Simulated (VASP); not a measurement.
# HCl (Imm2) in VASP: single point with PBEsol

Aim: the single point of HCl with PBEsol.

Program: VASP 6.6.1. These are calculated values, not measurements. Logs are shortened: lines on timing, memory, paths and dates and some standing lists are left out, and cuts for length are marked.

**1. The cell of the first run**

The structure is orthorhombic, space group Imm2 (No. 44). Conventional cell: a = 4.118 Å, b = 5.569 Å, c = 4.629 Å, α = 90.00°, β = 90.00°, γ = 90.00°. H (site symmetry mm2) has 1 Cl at 1.37 Å within 1.8 Å. Within 1.8 Å of Cl (site symmetry mm2) lie 1 H at 1.37 Å.

**2. Single point, PBEsol**

Contents of INCAR:

```
ALGO = Normal
EDIFF = 1E-6
ENCUT = 500
GGA = PS
GGA_COMPAT = F
ISIF = 2
ISMEAR = 0
LASPH = T
LCHARG = F
LREAL = F
LWAVE = F
NBANDS = 11
NELM = 120
PREC = Accurate
SIGMA = 0.05
```

Contents of KPOINTS:

```
k-points
0
Gamma
  8 8 8
```

Contents of POSCAR:

```
HCl
1.0
   -2.0589072367      2.7843033659      2.3143857604
    2.0589072367     -2.7843033659      2.3143857604
    2.0589072367      2.7843033659     -2.3143857604
H Cl
1 1
Direct
    0.6865240000      0.6865240000      0.0000000000
    0.9814760000      0.9814760000      0.0000000000
```

Potentials or basis: VASP PAW PBE potentials, release 64 (H, Cl).

Command:

```console
> cat potpaw_PBE.64/H/POTCAR potpaw_PBE.64/Cl/POTCAR > POTCAR
> mpirun -np 1 vasp_std > vasp.out
```

OUTCAR:

```text
EDIFF = 1E-6
   ENCUT = 500
   GGA = PS
   ISIF = 2
   ISMEAR = 0
   LASPH = T
   LREAL = F
   NELM = 120
   PREC = Accurate

 ion  position               nearest neighbor table
   1  0.687  0.687  0.000-   2 1.37
   2  0.981  0.981  0.000-   1 1.37

  LATTYP: Found a body centered orthorhombic cell.
 ALAT       =     4.1178144734
 B/A-ratio  =     1.1240845236
 C/A-ratio  =     1.3523209382

  Lattice vectors:

 A1 = (   2.0589072367,  -2.7843033659,  -2.3143857604)
 A2 = (  -2.0589072367,  -2.7843033659,   2.3143857604)
 A3 = (  -2.0589072367,   2.7843033659,  -2.3143857604)

Analysis of symmetry for initial positions (statically):
=====================================================================
 Subroutine PRICEL returns:
 Original cell was already a primitive cell.

 Routine SETGRP: Setting up the symmetry group for a
 body centered orthorhombic supercell.

 Subroutine GETGRP returns: Found  4 space group operations
 (whereof  4 operations were pure point group operations)
 out of a pool of  8 trial point group operations.

The static configuration has the point symmetry C_2v.

Analysis of symmetry for dynamics (positions and initial velocities):
=====================================================================
 Subroutine PRICEL returns:
 Original cell was already a primitive cell.

 Routine SETGRP: Setting up the symmetry group for a
 body centered orthorhombic supercell.

 Subroutine GETGRP returns: Found  4 space group operations
 (whereof  4 operations were pure point group operations)
 out of a pool of  8 trial point group operations.

The dynamic configuration has the point symmetry C_2v.

 Subroutine INISYM returns: Found  4 space group operations
 (whereof  4 operations are pure point group operations),
 and found     1 'primitive' translations

----------------------------------------------------------------------------------------

                                     Primitive cell

  volume of cell :      53.0700

  direct lattice vectors                    reciprocal lattice vectors
    -2.058907237  2.784303366  2.314385760     0.000000000  0.179578133  0.216040043
     2.058907237 -2.784303366  2.314385760     0.242847269  0.000000000  0.216040043
     2.058907237  2.784303366 -2.314385760     0.242847269  0.179578133  0.000000000

  length of vectors
     4.165072111  4.165072111  4.165072111     0.280929895  0.325035531  0.302031624

  position of ions in fractional coordinates (direct lattice)
     0.686524000  0.686524000  0.000000000
[... 86 lines left out ...]
   POTIM  = 0.5000    time-step for ionic-motion
   TEBEG  =    0.0;   TEEND  =   0.0 temperature during run
   PSTRESS=    0.0 pullay stress
   NELECT =       8.0000    total number of electrons
   NUPDOWN=      -1.0000    fix difference up-down
   EMIN   =  10.00;   EMAX   =-10.00  energy-range for DOS
   EFERMI =   0.00;   METHOD = LEGACY
   ISMEAR =     0;   SIGMA  =   0.05  broadening in eV -4-tet -1-fermi 0-gaus
   EFERMI_NEDOS =   21; number of points for ismear=-14 and -15
   IALGO  =     38    algorithm
   IMIX   =      4    mixing-type and parameters
     AMIX     =   0.40;   BMIX     =  1.00
     AMIX_MAG =   1.60;   BMIX_MAG =  1.00
  volume/ion in A,a.u.               =      26.53       179.07
  Fermi-wavevector in a.u.,A,eV,Ry     =   0.871275  1.646471 10.328451  0.759120
  Thomas-Fermi vector in A             =   1.990359
   LORBIT       =      0    0 simple, 1 ext, 2 COOP (PROOUT), +10 PAW based schemes
   GGA     = PS    functional components
   LHFCALC =     F    Hartree Fock is set to
   AEXX    =    0.0000 exact exchange contribution
   IVDW    =     0    specifies the selected vdW correction
   LEPSILON=     F    determine dielectric tensor
   LRPA    =     F    only Hartree local field effects (RPA)
 non-spin polarized calculation
 Gauss-broadening in eV      SIGMA  =   0.05
  energy-cutoff  :      500.00
  volume of cell :       53.07
 maximum number of plane-waves:      1370
   NGX = 15   NGY = 15   NGZ = 15

 number of electron       8.0000000 magnetization

 Free energy of the ion-electron system (eV)
  ---------------------------------------------------
  ext. energy  EPLUGINS =         0.00000000
  ---------------------------------------------------
  free energy    TOTEN  =        -6.10434155 eV

  energy without entropy =       -6.10434155  energy(sigma->0) =       -6.10434155

 E-fermi :  -3.4734     XC(G=0):  -6.1578

 val. band max:       -3.7153075807   @ k =   0.0000   0.0000   0.0000
 cond. band min:       0.9172655112   @ k =   0.0000   0.0000   0.0000
 fundamental gap:      4.6325730919
 Fermi energy:        -3.4733994267

 k-point     1 :       0.0000    0.0000    0.0000
  band No.  band energies     occupation
      1     -17.2456      2.00000
      2      -7.3261      2.00000
      3      -3.8035      2.00000
      4      -3.7153      2.00000
      5       0.9173      0.00000
      6       5.1894      0.00000
      7       7.5100      0.00000
      8       9.3744      0.00000
      9       9.5330      0.00000
     10      10.5649      0.00000
     11      11.5536      0.00000
[... 309 lines left out ...]
 k-point    24 :       0.2500    0.3750    0.0000
  band No.  band energies     occupation
      1     -17.0625      2.00000
      2      -7.8258      2.00000
      3      -4.4974      2.00000
      4      -4.1854      2.00000
      5       3.4799      0.00000
      6       5.1994      0.00000
      7       6.3747      0.00000
      8       7.6807      0.00000
      9      10.2655      0.00000
     10      10.8670      0.00000
     11      12.5382      0.00000

 [... further k-points ...]

------------------------ aborting loop because EDIFF is reached ----------------------------------------

  FORCE on cell =-STRESS in cart. coord.  units (eV):
  Direction    XX          YY          ZZ          XY          YZ          ZX
  --------------------------------------------------------------------------------------
  -------------------------------------------------------------------------------------
  Total       -0.0496430     -0.1919640     -2.4415401      0.0000000      0.0000000      0.0000000
  in kB       -1.4987170     -5.7953719    -73.7098239      0.0000000      0.0000000      0.0000000
  external PRESSURE =     -27.0013043 kB  Pullay stress =       0.0000000 kB

 VOLUME and BASIS-vectors are now :
 -----------------------------------------------------------------------------
  energy-cutoff  :      500.00
  volume of cell :       53.07
      direct lattice vectors                 reciprocal lattice vectors
    -2.058907237  2.784303366  2.314385760     0.000000000  0.179578133  0.216040043
     2.058907237 -2.784303366  2.314385760     0.242847269  0.000000000  0.216040043
     2.058907237  2.784303366 -2.314385760     0.242847269  0.179578133  0.000000000

 POSITION                                       TOTAL-FORCE (eV/Angst)
 -----------------------------------------------------------------------------------
      0.00000      0.00000      3.17776         0.000000      0.000000      1.808374
      0.00000      0.00000      4.54303        -0.000000     -0.000000     -1.808374
 -----------------------------------------------------------------------------------
    total drift:                               -0.000002     -0.000002      0.000389

  FREE ENERGIE OF THE ION-ELECTRON SYSTEM (eV)
  ---------------------------------------------------
  free  energy   TOTEN  =        -6.1043415473 eV

  energy  without entropy=       -6.1043415473  energy(sigma->0) =       -6.10434155
```

OSZICAR:

```text
N       E                     dE             d eps       ncg     rms          rms(c)
DAV:   1     0.265836696343E+02    0.26584E+02   -0.30243E+03  2090   0.534E+02
DAV:   2    -0.412711804253E+01   -0.30711E+02   -0.29151E+02  2637   0.102E+02
DAV:   3    -0.623042435359E+01   -0.21033E+01   -0.21001E+01  2600   0.275E+01
DAV:   4    -0.624548840212E+01   -0.15064E-01   -0.15061E-01  2513   0.280E+00
DAV:   5    -0.624565621381E+01   -0.16781E-03   -0.16781E-03  2688   0.304E-01    0.647E+00
DAV:   6    -0.612642746764E+01    0.11923E+00   -0.18390E-01  2467   0.181E+00    0.384E+00
DAV:   7    -0.610234997410E+01    0.24077E-01   -0.10195E-01  2536   0.147E+00    0.935E-01
DAV:   8    -0.610372304281E+01   -0.13731E-02   -0.79304E-03  2360   0.488E-01    0.145E-01
DAV:   9    -0.610412128322E+01   -0.39824E-03   -0.44160E-04  2498   0.129E-01    0.588E-02
DAV:  10    -0.610433264582E+01   -0.21136E-03   -0.16532E-04  2330   0.773E-02    0.286E-02
DAV:  11    -0.610433770426E+01   -0.50584E-05   -0.50257E-06  2799   0.130E-02    0.201E-02
DAV:  12    -0.610434179251E+01   -0.40882E-05   -0.68455E-06  2303   0.152E-02    0.846E-03
DAV:  13    -0.610434154726E+01    0.24524E-06   -0.24238E-07  2147   0.326E-03
   1 F= -.61043415E+01 E0= -.61043415E+01  d E =-.387512E-14
```

Run time: 29 s. Hardware: 1 thread of Intel Xeon 8481C, shared host; peak memory 0.19 GiB.

What came out:

```yaml
Free_energy: -6.1043 eV
Pressure: -2.7 GPa
Largest_force: 1.808 eV/Å
Band_gap_on_the_k_mesh: 4.63 eV
```

Forces in eV/Å, atoms in the order of the input:
```
H    0.000  0.000  1.808
Cl   0.000  0.000 -1.808
```

Levels at points of the mesh, in eV from the valence-band top:
| k point | band 1 | band 2 | band 3 | band 4 | band 5 | band 6 | band 7 | band 8 | band 9 |
| --- | --- | --- | --- | --- | --- | --- | --- | --- | --- |
| (0.00, 0.00, 0.00) | -13.53 | -3.61 | -0.09 | 0.00 | 4.63 | 8.90 | 11.23 | 13.09 | 13.25 |
| (0.50, 0.00, 0.00) | -13.39 | -4.23 | -0.51 | -0.16 | 7.59 | 8.39 | 10.20 | 11.71 | 12.58 |
| (0.00, 0.50, 0.00) | -13.35 | -4.14 | -0.74 | -0.44 | 7.75 | 8.22 | 9.67 | 11.26 | 14.70 |
| (0.50, 0.50, 0.00) | -13.38 | -3.75 | -1.16 | -0.18 | 5.35 | 10.43 | 10.79 | 10.89 | 14.63 |
| (0.50, 0.50, 0.50) | -13.33 | -3.98 | -1.02 | -0.38 | 5.06 | 9.40 | 11.92 | 13.77 | 14.58 |

Caveat: the stress differs along the axes, from -7 to -0 GPa; this functional lacks dispersion, which holds the molecules together, so the pressure and a relaxed volume are unreliable; the PAW data sets were made with another functional, which shifts forces and pressure a little; this functional lacks dispersion, which binds layers or chains, so the pressure and a relaxed spacing across them are unreliable.
